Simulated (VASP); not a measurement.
# MnSb with r2SCAN + rVV10: from relaxation to properties, part 3 of 3

What structure does MnSb take at this level, and what are its properties? The start is a cell from a database of measured crystal structures.

VASP 6.6.1, plane waves and PAW; the level of theory is named at each step.

Still holding for the runs below: The magnetic order is the lowest of the few collinear ones that converged above; longer or canted patterns were not tried. The k-mesh is coarse for a metal.

So far, moment of the cell, from the last line of the log (μB): step 2 (magnetic start: ferromagnetic) 7.32; step 9 (single point with fields (r2SCAN + rVV10)) 7.32; step 11 (total and projected DOS (r2SCAN + rVV10)) 7.42; step 12 (volume scan with r2SCAN + rVV10) 7.16; step 13 (volume scan with r2SCAN + rVV10 (run 2)) 7.19.

The database entry behind the starting cell differs from later determinations by our own check (a about 0.5 % long), so it need not match the best structure at ambient conditions.

### Step 17. Volume scan with r2SCAN + rVV10 (run 6)

Contents of INCAR:

```
SYSTEM = MnSb
PREC = Accurate
ENCUT = 400
EDIFF = 1E-06
NELM = 100
ISMEAR = 0
SIGMA = 0.05
LREAL = .FALSE.
ALGO = Normal
METAGGA = R2SCAN
LUSE_VDW = .TRUE.
IVDW_NL = 2
BPARAM = 11.95
CPARAM = 0.0093
LASPH = .TRUE.
NBANDS = 31
ISPIN = 2
MAGMOM = 3.799 3.799 -0.184 -0.184
LMAXMIX = 4
LORBIT = 11
LWAVE = .FALSE.
LCHARG = .FALSE.
KPAR = 8
ISIF = 2
```

Contents of POSCAR:

```
MnSb
1.0
    4.1818606863      0.0000000000      0.0000000000
   -2.0909303431      3.6215975894      0.0000000000
    0.0000000000      0.0000000000      5.8729645522
Mn Sb
2 2
Direct
    0.0000000000      0.0000000000      0.0000000000
    0.0000000000      0.0000000000      0.5000000000
    0.3333333333      0.6666666667      0.2500000000
    0.6666666667      0.3333333333      0.7500000000
```

Contents of KPOINTS:

```
Automatic mesh
0
Gamma
8 8 5
0 0 0
```

PAW data sets: Mn_pv and Sb (PBE family, release 64).

Command:

```sh
> mpirun -np 8 vasp_std
```

The job ended after 3.6 min (8 MPI ranks of Intel Xeon Platinum 8175M at 2.50GHz (Skylake/Cascade Lake), shared host; peak memory 3.2 GiB).

The pressure falls from -1.60 to -2.41 GPa.

The run ends at a pressure of -2.41 GPa.

### Step 18. Volume scan with r2SCAN + rVV10 (run 7)

A prediction first. A least-squares parabola for the 6 pressures of evenly scaled cells so far, P = -0.83 -53.4 t +377 t² GPa with t = ln(V/V₁) and V₁ the volume at scale 1, gives -2.66 GPa at t = +0.0583.

INCAR is that of step 17.

Contents of POSCAR:

```
MnSb
1.0
    4.2084974597      0.0000000000      0.0000000000
   -2.1042487298      3.6446657119      0.0000000000
    0.0000000000      0.0000000000      5.9103729783
Mn Sb
2 2
Direct
    0.0000000000      0.0000000000      0.0000000000
    0.0000000000      0.0000000000      0.5000000000
    0.3333333333      0.6666666667      0.2500000000
    0.6666666667      0.3333333333      0.7500000000
```

KPOINTS is that of step 17.

Command:

```sh
> mpirun -np 8 vasp_std
```

It took 3.7 min on 8 MPI ranks; peak memory 3.1 GiB; 24 min of CPU time.

The pressure falls from -2.41 to -3.33 GPa. The parabola predicted -2.66 GPa, +0.67 GPa off.

### Step 19. The series together

Times are for 8 MPI ranks of Intel Xeon Platinum 8175M at 2.50GHz (Skylake/Cascade Lake), shared host. The runs compared:

| no. | volume scale | energy above the lowest point (meV/atom) | pressure (GPa) | time | memory (GiB) |
| --- | --- | --- | --- | --- | --- |
| 1 | 0.94 | 13.03 | 3.929 | 2.3 min | 3.1 |
| 2 | 0.96 | 4.07 | 2.028 | 2.3 min | 3.1 |
| 3 | 0.98 | 0 | 0.2942 | 2.6 min | 3.2 |
| 4 | 1 | 0.03 | -0.8324 | 3.4 min | 3.2 |
| 5 | 1.02 | 2.4 | -1.596 | 3.3 min | 3.2 |
| 6 | 1.04 | 6.53 | -2.412 | 3.6 min | 3.2 |
| 7 | 1.06 | 13.51 | -3.333 | 3.7 min | 3.1 |

### Step 20. Fit for r2SCAN + rVV10

This step: Birch-Murnaghan fit, r2SCAN with rVV10; plane waves and PAW (VASP 6.6.1).

Derived from the runs above.

The fit is poor or the pressure derivative of its modulus unusual (most solids lie near 4 to 5), which can come from the mesh, from a state that changes along the scan or from a dispersion term that jumps, so the modulus isn't to be used.

Numbers from this step:

| Property | Result |
| --- | --- |
| pressure derivative of the bulk modulus | 11.21 |
| r.m.s. error of the fit | 2.32e-4 eV/atom |
| minimum inside the sampled range | yes |
| bulk modulus | 59.19 GPa |
| equilibrium volume of the fit | 21.22 Å³/atom |

The energy above the fitted minimum by volume:

| volume (Å³/atom) | energy above the fitted minimum (eV/atom) |
| --- | --- |
| 20.10 | 0.0135 |
| 20.53 | 0.00457 |
| 20.95 | 5.0e-4 |
| 21.38 | 5.3e-4 |
| 21.81 | 0.00290 |
| 22.24 | 0.00703 |
| 22.66 | 0.0140 |

The fit over cells of fixed shape and fractional positions puts the volume -0.78 % from the relaxed one.

### Step 21. Electric field gradients (r2SCAN + rVV10)

This step: r2SCAN with rVV10, spin-polarised from a ferromagnetic start; plane waves and PAW (Mn_pv, Sb) (VASP 6.6.1).

Field gradients probe how far the charge around each nucleus departs from cubic symmetry; LASPH keeps the non-spherical terms inside the spheres.

Changes to INCAR since step 18:

```diff
@@ -3,3 +3,3 @@
 ENCUT = 400
-EDIFF = 1E-06
+EDIFF = 1E-07
 NELM = 100
@@ -23,2 +23,2 @@
 KPAR = 8
-ISIF = 2
+LEFG = .TRUE.
```

Contents of POSCAR:

```
MnSb
1.0
    4.1275446593      0.0000000000      0.0000000000
   -2.0637723296      3.5745585302      0.0000000000
    0.0000000000      0.0000000000      5.7966836512
Mn Sb
2 2
Direct
    0.0000000000      0.0000000000      0.0000000000
    0.0000000000      0.0000000000      0.5000000000
    0.3333333333      0.6666666667      0.2500000000
    0.6666666667      0.3333333333      0.7500000000
```

KPOINTS is that of step 18.

Command:

```sh
> mpirun -np 8 vasp_std
```

Wall time 4.5 min (8 MPI ranks); peak memory 3.2 GiB.

This step gave:

```yaml
scf_cycles: 21
free_energy_toten: -81.0183 eV
energy_at_zero_smearing: -81.0171 eV
fermi_energy: 7.900 eV
pressure: -0.8318 GPa
moment_of_the_cell_from_the_last_line_of_the_log: 7.319 μB
```

Spin moment in the PAW sphere by atom:

| atom | spin moment in the PAW sphere (μB) |
| --- | --- |
| Mn1 | 3.80 |
| Mn2 | 3.80 |
| Sb3 | -0.18 |
| Sb4 | -0.18 |

Electric field gradients, by row:

| atom | Vxx (V/Å²) | Vyy (V/Å²) | Vzz (V/Å²) | asymmetry |
| --- | --- | --- | --- | --- |
| Mn1 | 15.04 | 15.04 | -30.08 | 0 |
| Mn2 | 15.04 | 15.04 | -30.08 | 0 |
| Sb3 | -17.67 | -17.67 | 35.34 | 0 |
| Sb4 | -17.67 | -17.67 | 35.34 | 0 |

At these settings, which differ from those of the relaxation, the cell is under a tension of 0.8 GPa.

### Step 22. Outcome

```json
{"relaxed volume": "21.38 Å³/atom", "relaxed conventional cell a, b, c": "4.128, 4.128, 5.797 Å; angles 90.0, 90.0, 120.0°", "space group after relaxing, within 0.02 Å": "P6_3/mmc (No. 194)", "moment of the cell (11×11×7 mesh)": "7.42 μB", "largest site moment (11×11×7 mesh)": "3.83 μB on Mn1", "band gap": "none, a metal", "DOS at the Fermi level": "1.55 states/eV/cell", "largest field gradient Vzz": "35.34 V/Å² on Sb3"}
```

In words: With r2SCAN + rVV10, MnSb relaxes to 21.38 Å³/atom in space group P6_3/mmc, comes out as a metal and keeps moments of up to 3.83 μB (11×11×7 mesh). Against the listed cell the volume lies -0.8 % (a -0.5 %, c +0.3 %). Bands along the symmetry lines (r2SCAN + rVV10), spin up: Of the bands kept, 5 cross the Fermi level on this path. Bands along the symmetry lines (r2SCAN + rVV10), spin down: Of the bands kept, 3 cross the Fermi level on this path. Spin-orbit coupling is left out, and with elements this heavy it would split and shift bands near the Fermi level. The k-sampling is coarse for a metal, so the Fermi level, moments, pressures and the shape of the cell carry errors. Only a few collinear orders were tried, on the cell as listed. No search among competing phases was made, and a listed structure need not be the one stable at ambient conditions. All values are for a static lattice at zero temperature.

[Lines on the potential files, build, host, timing and source positions are cut from VASP's logs without a mark.]

[Logs are printed without paths, hosts, clocks, repeated set-up lines and the standing remarks that a program may print on its own settings, such as how far it seeks lower states.]

[Hosts, paths, dates, database ids (printed as entryN), source tags and the programs' standing remarks are cut or masked in the printed files.]

[A measured line is paired with the nearest computed mode of its activity, which favours agreement.]

[In band tables of VASP the shares of atoms and orbitals are scaled to a sum of 1 inside the atoms' spheres.]
